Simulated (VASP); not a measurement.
# Gap, carriers and strain in CdCl2 (P-1), part 8 of 11

Wanted: where the band edges of CdCl2 lie, how heavy the carriers are and how strain moves the gap. The start is a computed cell from the Materials Project.

VASP 6.6.1, plane waves and PAW; the level of theory is named at each step.

So far. Step 12 (Bands of the strained cell, strain hydrostatic 0.5 %): The run ends at a pressure of -2.03 GPa, with forces up to 0.0021 eV/Å. Step 14 (Bands of the strained cell, strain along x -0.5 %): The run ends at a pressure of -1.74 GPa, with forces up to 0.0031 eV/Å.

## Step 16: Bands of the strained cell, strain along x 0.5 %

Level of this step: LDA; plane waves and PAW (Cd, Cl) (VASP).

INCAR

```
SYSTEM = CdCl2
PREC = Accurate
ENCUT = 400
EDIFF = 1E-06
NELM = 100
ISMEAR = 0
SIGMA = 0.02
LREAL = .FALSE.
ALGO = Normal
GGA = CA
NBANDS = 26
LORBIT = 11
LWAVE = .FALSE.
LCHARG = .FALSE.
KPAR = 4
ISIF = 2
```

POSCAR

```
CdCl2
1.0
    3.8769060900      0.0000000000      0.0000000000
    1.9257609000      3.3483750000      0.0000000000
    0.6478973700      0.4710960000      6.1654530000
Cd Cl
1 2
Direct
    0.5000000000      0.5000000000      0.0000000000
    0.8119286094      0.8021447190      0.2232241320
    0.1880713906      0.1978552810      0.7767758680
```

KPOINTS

```
Automatic mesh
0
Gamma
8 8 6
0 0 0
```

KPOINTS_OPT

```
Line mode
16
Line-mode
Reciprocal
  0.50000000   0.00000000   0.00000000 X
  0.00000000   0.00000000   0.00000000 GAMMA

  0.00000000   0.00000000   0.00000000 GAMMA
  0.00000000   0.00000000   0.50000000 Y

  0.50000000   0.00000000   0.50000000 L
  0.00000000   0.00000000   0.00000000 GAMMA

  0.00000000   0.00000000   0.00000000 GAMMA
 -0.50000000  -0.50000000  -0.50000000 Z

  0.00000000  -0.50000000  -0.50000000 N
  0.00000000   0.00000000   0.00000000 GAMMA

  0.00000000   0.00000000   0.00000000 GAMMA
 -0.50000000  -0.50000000   0.00000000 M

  0.00000000  -0.50000000   0.00000000 R
  0.00000000   0.00000000   0.00000000 GAMMA
```

Potentials, in the order of the species: Cd and Cl (LDA family, release 64).

Run with:

```sh
> mpirun -np 4 vasp_std
```

The program printed:

```text
[... set-up lines as in an earlier step ...]
 entering main loop
       N       E                     dE             d eps       ncg     rms          rms(c)
DAV:   1     0.155404176144E+03    0.15540E+03   -0.10487E+04 10216   0.727E+02
DAV:   2    -0.844601374343E+00   -0.15625E+03   -0.14909E+03 12430   0.214E+02
DAV:   3    -0.970969516855E+01   -0.88651E+01   -0.88253E+01 12444   0.523E+01
DAV:   4    -0.978742151710E+01   -0.77726E-01   -0.77704E-01 12784   0.500E+00
[...]
DAV:  11    -0.918881947922E+01    0.34489E-05   -0.10920E-04 12562   0.970E-02    0.290E-02
DAV:  12    -0.918881992835E+01   -0.44912E-06   -0.12929E-05 12048   0.241E-02    0.771E-03
DAV:  13    -0.918882014455E+01   -0.21621E-06   -0.16646E-06 11692   0.118E-02
   1 F= -.91888201E+01 E0= -.91888201E+01  d E =-.221718E-26
 Start KPOINTS_OPT (optional k-point list driver)
k-point batch [1-112\112]
       N       E                     dE             ncg
DAV:   1     0.486172316923E+04   -0.36541E+05     5848
DAV:   2    -0.127921840123E+05   -0.17654E+05     6944
DAV:   3    -0.138289469537E+05   -0.10368E+04     7180
DAV:   4    -0.138382428559E+05   -0.92959E+01     7124
DAV:   5    -0.138383820261E+05   -0.13917E+00     7376
DAV:   6    -0.138383848584E+05   -0.28323E-02     7124
DAV:   7    -0.138383849243E+05   -0.65984E-04     7244
DAV:   8    -0.138383849257E+05   -0.13853E-05     5400
DAV:   9    -0.138383849259E+05   -0.21244E-06     4558
```

Wall time 35 s (4 MPI ranks of Intel Xeon 6975P-C (Granite Rapids), shared host); peak memory 1.8 GiB; 2.3 min of CPU time.

OUTCAR, selected parts (step 16):

```text
  Total       -1.2084377     -1.1656311     -0.5389795      0.0262369     -0.0042725      0.0023901
  in kB      -24.1908140    -23.3339017    -10.7894281      0.5252167     -0.0855278      0.0478460
  external PRESSURE =     -19.4380479 kB  Pullay stress =       0.0000000 kB

 POSITION                                       TOTAL-FORCE (eV/Angst)
 -----------------------------------------------------------------------------------
      2.90133      1.67419      0.00000         0.000000     -0.000000      0.000000
      4.83714      2.79104      1.37628        -0.001562      0.000548     -0.000078
      1.61343      1.02843      4.78918         0.001562     -0.000548      0.000078
 -----------------------------------------------------------------------------------
    total drift:                                0.000000      0.000000      0.000000

  FREE ENERGIE OF THE ION-ELECTRON SYSTEM (eV)
  ---------------------------------------------------
  free  energy   TOTEN  =        -9.1888201446 eV

  energy  without entropy=       -9.1888201446  energy(sigma->0) =       -9.18882014

[... 2 parts as in an earlier step ...]

[... 1 further part left out ...]
[key lines of the parts left out:]
E-fermi :  -0.9038
```

The electronic bands at the labelled points (eV, zero at the valence-band top; v1 is the highest filled band, c1 the lowest empty one):

```
          point     v4     v3     v2     v1    c1    c2    c3    c4
              X  -1.65  -1.47  -0.31  -0.06  4.84  7.01  9.04  9.68
0.47 of the way  -1.23  -1.15  -0.21  -0.07  4.84  6.89  8.24  9.68
              Γ  -0.66  -0.25  -0.14  -0.08  3.39  5.94  8.90  8.97
0.47 of the way  -0.70  -0.59  -0.09  -0.08  3.76  5.90  8.88  8.93
              Y  -0.75  -0.69  -0.10  -0.04  4.25  5.79  8.86  8.92
      jump to L  -1.62  -1.09  -0.17  -0.07  4.59  6.67  9.41  9.42
0.53 of the way  -1.13  -0.99  -0.19  -0.08  4.79  6.62  8.13  9.58
              Γ  -0.66  -0.25  -0.14  -0.08  3.39  5.94  8.90  8.97
0.53 of the way  -1.19  -1.07  -0.36  -0.15  4.72  7.14  8.21  9.43
              Z  -1.61  -1.09  -0.39  -0.17  4.73  7.05  8.98  9.80
      jump to N  -1.64  -1.10  -0.17  -0.06  4.57  6.61  9.38  9.43
0.53 of the way  -1.14  -0.97  -0.17  -0.10  4.76  6.62  8.14  9.54
              Γ  -0.66  -0.25  -0.14  -0.08  3.39  5.94  8.90  8.97
0.47 of the way  -1.15  -0.94  -0.13  -0.07  4.64  6.74  8.00  9.54
              M  -1.69  -1.44  -0.05  -0.02  4.65  6.68  8.64  9.56
      jump to R  -1.67  -1.43  -0.35  -0.07  4.82  7.03  9.07  9.64
0.47 of the way  -1.25  -1.15  -0.23  -0.08  4.84  6.90  8.26  9.64
              Γ  -0.66  -0.25  -0.14  -0.08  3.39  5.94  8.90  8.97
```

Of the projections kept (Cd, Cl), the largest for each band there; the rest of the weight can lie on other orbitals:

```
point       v4       v3       v2       v1       c1       c2       c3       c4
    X  Cl 0.93  Cl 0.95  Cl 0.88  Cl 0.87  Cd 0.63  Cd 0.58  Cd 0.54  Cd 0.65
    Γ  Cl 0.97  Cl 0.99  Cl 0.85  Cl 0.85  Cd 0.52  Cd 0.70  Cd 0.91  Cd 0.92
    Y  Cl 0.97  Cl 0.97  Cl 0.85  Cl 0.85  Cl 0.53  Cd 0.57  Cd 0.93  Cd 0.93
    L  Cl 0.93  Cl 0.95  Cl 0.88  Cl 0.88  Cd 0.64  Cd 0.53  Cd 0.84  Cd 0.77
    Γ  Cl 0.97  Cl 0.99  Cl 0.85  Cl 0.85  Cd 0.52  Cd 0.70  Cd 0.91  Cd 0.92
    Z  Cl 0.92  Cl 0.95  Cl 0.88  Cl 0.87  Cd 0.62  Cd 0.51  Cd 0.96  Cd 0.55
```

For the least gap on mesh and path, step 8 gave 3.40 eV; this run, with strain along x 0.5 %, gives 3.39 eV.

## Step 17: Strained cell, atoms relaxed

INCAR: that of step 16 with these lines changed.

```diff
@@ -10,3 +10,3 @@
 GGA = CA
-NBANDS = 26
+NBANDS = 19
 LORBIT = 11
@@ -15,2 +15,5 @@
 KPAR = 4
+IBRION = 2
+NSW = 30
 ISIF = 2
+EDIFFG = -0.003
```

POSCAR

```
CdCl2
1.0
    3.8576180000      0.0000000000      0.0000000000
    1.9161800000      3.3316331250      0.0000000000
    0.6446740000      0.4687405200      6.1654530000
Cd Cl
1 2
Direct
    0.5000000000      0.5000000000      0.0000000000
    0.8119801272      0.8019492621      0.2241240807
    0.1880198728      0.1980507379      0.7758759193
```

KPOINTS is that of step 16.

Run with:

```sh
> mpirun -np 4 vasp_std
```

The program printed:

```text
[... set-up lines as in an earlier step ...]
 entering main loop
       N       E                     dE             d eps       ncg     rms          rms(c)
DAV:   1     0.156243655610E+03    0.15624E+03   -0.10998E+04  7480   0.997E+02
DAV:   2    -0.389924307739E+00   -0.15663E+03   -0.15191E+03  9040   0.267E+02
DAV:   3    -0.969250987962E+01   -0.93026E+01   -0.92731E+01  8717   0.669E+01
DAV:   4    -0.979004618183E+01   -0.97536E-01   -0.97499E-01  9571   0.715E+00
[...]
DAV:  11    -0.919813208900E+01    0.15180E-04   -0.11440E-04  8344   0.137E-01    0.239E-02
DAV:  12    -0.919813654364E+01   -0.44546E-05   -0.16197E-05  8141   0.309E-02    0.542E-03
DAV:  13    -0.919813653950E+01    0.41487E-08   -0.13465E-06  5821   0.156E-02
   1 F= -.91981365E+01 E0= -.91981365E+01  d E =-.919814E+01
[...]
N       E                     dE             d eps       ncg     rms          rms(c)
DAV:   1    -0.919818835111E+01   -0.51807E-04   -0.80743E-03  7523   0.424E-01    0.497E-02
DAV:   2    -0.919821531230E+01   -0.26961E-04   -0.29988E-04  8994   0.104E-01    0.161E-02
DAV:   3    -0.919821442465E+01    0.88765E-06   -0.25572E-06  9322   0.115E-02
   2 F= -.91982144E+01 E0= -.91982144E+01  d E =-.778852E-04
 trial-energy change:   -0.000078  1 .order   -0.000077   -0.000092   -0.000063
 step:   3.2168(harm=  3.2168)  dis= 0.00477  next Energy=    -9.198284 (dE=-0.147E-03)
[...]
N       E                     dE             d eps       ncg     rms          rms(c)
DAV:   1    -0.919816625338E+01    0.49059E-04   -0.39258E-02  7460   0.934E-01    0.108E-01
DAV:   2    -0.919829505156E+01   -0.12880E-03   -0.14432E-03  9026   0.229E-01    0.352E-02
DAV:   3    -0.919829110963E+01    0.39419E-05   -0.12291E-05  9545   0.252E-02    0.235E-02
DAV:   4    -0.919828975516E+01    0.13545E-05   -0.13790E-05  8277   0.201E-02    0.627E-03
DAV:   5    -0.919828973134E+01    0.23820E-07   -0.21634E-06  7484   0.861E-03
   3 F= -.91982897E+01 E0= -.91982897E+01  d E =-.153192E-03
[...]
reached required accuracy - stopping structural energy minimisation
```

Run time: 36 s. Hardware: 4 MPI ranks; peak memory 1.2 GiB; 2.4 min of CPU time.

OUTCAR, selected parts (step 17):

```text
  Total       -1.0534053     -1.0082332     -0.5342516      0.0260879     -0.0055340      0.0024752
  in kB      -21.2992688    -20.3859151    -10.8022707      0.5274822     -0.1118952      0.0500478
  external PRESSURE =     -17.4958182 kB  Pullay stress =       0.0000000 kB

 POSITION                                       TOTAL-FORCE (eV/Angst)
 -----------------------------------------------------------------------------------
      2.88690      1.66582      0.00000        -0.000000     -0.000000      0.000000
      4.81319      2.77700      1.38660        -0.001145      0.000846      0.000939
      1.60528      1.02338      4.77885         0.001145     -0.000846     -0.000939
 -----------------------------------------------------------------------------------
    total drift:                                0.000000      0.000000     -0.000000

  FREE ENERGIE OF THE ION-ELECTRON SYSTEM (eV)
  ---------------------------------------------------
  free  energy   TOTEN  =        -9.1982897313 eV

  energy  without entropy=       -9.1982897313  energy(sigma->0) =       -9.19828973

[... 2 parts as in an earlier step ...]

[... 2 further parts left out ...]
[key lines of the parts left out:]
E-fermi :  -0.8225
```

## Step 18: Bands of the strained cell

INCAR: that of step 17 with these lines changed.

```diff
@@ -10,3 +10,3 @@
 GGA = CA
-NBANDS = 19
+NBANDS = 26
 LORBIT = 11
@@ -15,5 +15,2 @@
 KPAR = 4
-IBRION = 2
-NSW = 30
 ISIF = 2
-EDIFFG = -0.003
```

POSCAR

```
CdCl2
1.0
    3.8576180000      0.0000000000      0.0000000000
    1.9161800000      3.3316331250      0.0000000000
    0.6446740000      0.4687405200      6.1654530000
Cd Cl
1 2
Direct
    0.5000000000      0.5000000000      0.0000000000
    0.8118105484      0.8018819955      0.2248979981
    0.1881894516      0.1981180045      0.7751020019
```

KPOINTS is that of step 17.

KPOINTS_OPT is that of step 16.

Run with:

```sh
> mpirun -np 4 vasp_std
```

The program printed:

```text
[... set-up lines as in an earlier step ...]
 entering main loop
       N       E                     dE             d eps       ncg     rms          rms(c)
DAV:   1     0.155570055206E+03    0.15557E+03   -0.10463E+04 10256   0.728E+02
DAV:   2    -0.841834627495E+00   -0.15641E+03   -0.14892E+03 12384   0.214E+02
DAV:   3    -0.971446054574E+01   -0.88726E+01   -0.88331E+01 12542   0.526E+01
DAV:   4    -0.979192182732E+01   -0.77461E-01   -0.77439E-01 12638   0.499E+00
[...]
DAV:  11    -0.919828915385E+01    0.45772E-05   -0.11158E-04 12564   0.994E-02    0.293E-02
DAV:  12    -0.919828945086E+01   -0.29701E-06   -0.13071E-05 12034   0.244E-02    0.807E-03
DAV:  13    -0.919828963761E+01   -0.18675E-06   -0.16726E-06 11692   0.119E-02
   1 F= -.91982896E+01 E0= -.91982896E+01  d E =-.749287E-37
 Start KPOINTS_OPT (optional k-point list driver)
k-point batch [1-112\112]
       N       E                     dE             ncg
DAV:   1     0.553008535404E+04   -0.35621E+05     5856
DAV:   2    -0.121156339195E+05   -0.17646E+05     6976
DAV:   3    -0.131272039120E+05   -0.10116E+04     7088
DAV:   4    -0.131361377799E+05   -0.89339E+01     7182
DAV:   5    -0.131362730342E+05   -0.13525E+00     7202
DAV:   6    -0.131362757787E+05   -0.27446E-02     7206
DAV:   7    -0.131362758423E+05   -0.63603E-04     7196
DAV:   8    -0.131362758437E+05   -0.13318E-05     5378
DAV:   9    -0.131362758439E+05   -0.20794E-06     4350
```

It took 36 s on 4 MPI ranks; peak memory 1.8 GiB.

OUTCAR, selected parts (step 18):

```text
  Total       -1.0450911     -0.9999968     -0.5304235      0.0260546     -0.0055122      0.0024458
  in kB      -21.1311613    -20.2193782    -10.7248689      0.5268093     -0.1114539      0.0494526
  external PRESSURE =     -17.3584694 kB  Pullay stress =       0.0000000 kB

 POSITION                                       TOTAL-FORCE (eV/Angst)
 -----------------------------------------------------------------------------------
      2.88690      1.66582      0.00000         0.000000     -0.000000      0.000000
      4.81319      2.77700      1.38660        -0.001168      0.000851      0.001411
      1.60528      1.02338      4.77885         0.001168     -0.000851     -0.001411
 -----------------------------------------------------------------------------------
    total drift:                                0.000000      0.000000     -0.000000

  FREE ENERGIE OF THE ION-ELECTRON SYSTEM (eV)
  ---------------------------------------------------
  free  energy   TOTEN  =        -9.1982896376 eV

  energy  without entropy=       -9.1982896376  energy(sigma->0) =       -9.19828964

[... 2 parts as in an earlier step ...]

[... 1 further part left out ...]
[key lines of the parts left out:]
E-fermi :  -0.8061
```

The run ends at a pressure of -1.74 GPa, with forces up to 0.0020 eV/Å.

## Step 19: Strained cell, atoms relaxed

INCAR: that of step 18 with these lines changed.

```diff
@@ -10,3 +10,3 @@
 GGA = CA
-NBANDS = 26
+NBANDS = 19
 LORBIT = 11
@@ -15,2 +15,5 @@
 KPAR = 4
+IBRION = 2
+NSW = 30
 ISIF = 2
+EDIFFG = -0.003
```

POSCAR

```
CdCl2
1.0
    3.8576180000      0.0000000000      0.0000000000
    1.9161800000      3.3651168750      0.0000000000
    0.6446740000      0.4734514800      6.1654530000
Cd Cl
1 2
Direct
    0.5000000000      0.5000000000      0.0000000000
    0.8119801272      0.8019492621      0.2241240807
    0.1880198728      0.1980507379      0.7758759193
```

KPOINTS is that of step 18.

Run with:

```sh
> mpirun -np 4 vasp_std
```

The program printed:

```text
[... set-up lines as in an earlier step ...]
 entering main loop
       N       E                     dE             d eps       ncg     rms          rms(c)
DAV:   1     0.156709798914E+03    0.15671E+03   -0.11011E+04  7496   0.997E+02
DAV:   2    -0.196859310436E+00   -0.15691E+03   -0.15235E+03  9073   0.266E+02
DAV:   3    -0.968851226562E+01   -0.94917E+01   -0.94615E+01  8701   0.673E+01
DAV:   4    -0.978853697418E+01   -0.10002E+00   -0.99989E-01  9597   0.723E+00
[...]
DAV:  11    -0.918843923343E+01    0.14512E-04   -0.10996E-04  8304   0.131E-01    0.235E-02
DAV:  12    -0.918844387732E+01   -0.46439E-05   -0.16402E-05  8092   0.313E-02    0.510E-03
DAV:  13    -0.918844386987E+01    0.74529E-08   -0.13442E-06  5788   0.154E-02
   1 F= -.91884439E+01 E0= -.91884439E+01  d E =-.918844E+01
[...]
N       E                     dE             d eps       ncg     rms          rms(c)
DAV:   1    -0.918850576119E+01   -0.61884E-04   -0.94017E-03  7496   0.455E-01    0.520E-02
DAV:   2    -0.918853713166E+01   -0.31370E-04   -0.34831E-04  8996   0.112E-01    0.169E-02
DAV:   3    -0.918853616041E+01    0.97125E-06   -0.29714E-06  9494   0.123E-02
   2 F= -.91885362E+01 E0= -.91885362E+01  d E =-.922905E-04
 trial-energy change:   -0.000092  1 .order   -0.000091   -0.000106   -0.000076
 step:   3.4878(harm=  3.4878)  dis= 0.00555  next Energy=    -9.188629 (dE=-0.185E-03)
[...]
N       E                     dE             d eps       ncg     rms          rms(c)
DAV:   1    -0.918845147079E+01    0.85661E-04   -0.57408E-02  7454   0.113E+00    0.130E-01
DAV:   2    -0.918864038512E+01   -0.18891E-03   -0.21154E-03  9062   0.277E-01    0.418E-02
DAV:   3    -0.918863466236E+01    0.57228E-05   -0.17801E-05  9508   0.301E-02    0.281E-02
DAV:   4    -0.918863265409E+01    0.20083E-05   -0.21175E-05  8313   0.248E-02    0.742E-03
DAV:   5    -0.918863259542E+01    0.58665E-07   -0.33439E-06  7838   0.107E-02
   3 F= -.91886326E+01 E0= -.91886326E+01  d E =-.188726E-03
[...]
reached required accuracy - stopping structural energy minimisation
```

The job ended after 34 s (4 MPI ranks; peak memory 1.1 GiB).

From OUTCAR (step 19):

```text
  Total       -1.1346930     -1.2458356     -0.5452645      0.0259813     -0.0014234      0.0027858
  in kB      -22.7145736    -24.9394546    -10.9152435      0.5201005     -0.0284946      0.0557670
  external PRESSURE =     -19.5230906 kB  Pullay stress =       0.0000000 kB

 POSITION                                       TOTAL-FORCE (eV/Angst)
 -----------------------------------------------------------------------------------
      2.88690      1.68256      0.00000        -0.000000      0.000000      0.000000
      4.81306      2.80523      1.37628        -0.001537      0.001761      0.000377
      1.60541      1.03334      4.78917         0.001537     -0.001761     -0.000377
 -----------------------------------------------------------------------------------
    total drift:                                0.000000      0.000000     -0.000000

  FREE ENERGIE OF THE ION-ELECTRON SYSTEM (eV)
  ---------------------------------------------------
  free  energy   TOTEN  =        -9.1886325954 eV

  energy  without entropy=       -9.1886325954  energy(sigma->0) =       -9.18863260

[... 2 parts as in an earlier step ...]

[... 2 further parts left out ...]
[key lines of the parts left out:]
E-fermi :  -0.9108
```

(Part 8 of 11 ends here.)

[Lines on the potential files, build, host, timing and source positions are cut from VASP's logs without a mark.]

[Logs are printed without paths, hosts, clocks, repeated set-up lines and the standing remarks that a program may print on its own settings, such as how far it seeks lower states.]

[Hosts, paths, dates, database ids (printed as entryN), source tags and the programs' standing remarks are cut or masked in the printed files.]

[In band tables of VASP the shares of atoms and orbitals are scaled to a sum of 1 inside the atoms' spheres.]

[Gaps and slopes under strain along one axis are those of the sampled path and mesh points; where strain splits equal valleys, another of them can be the edge.]
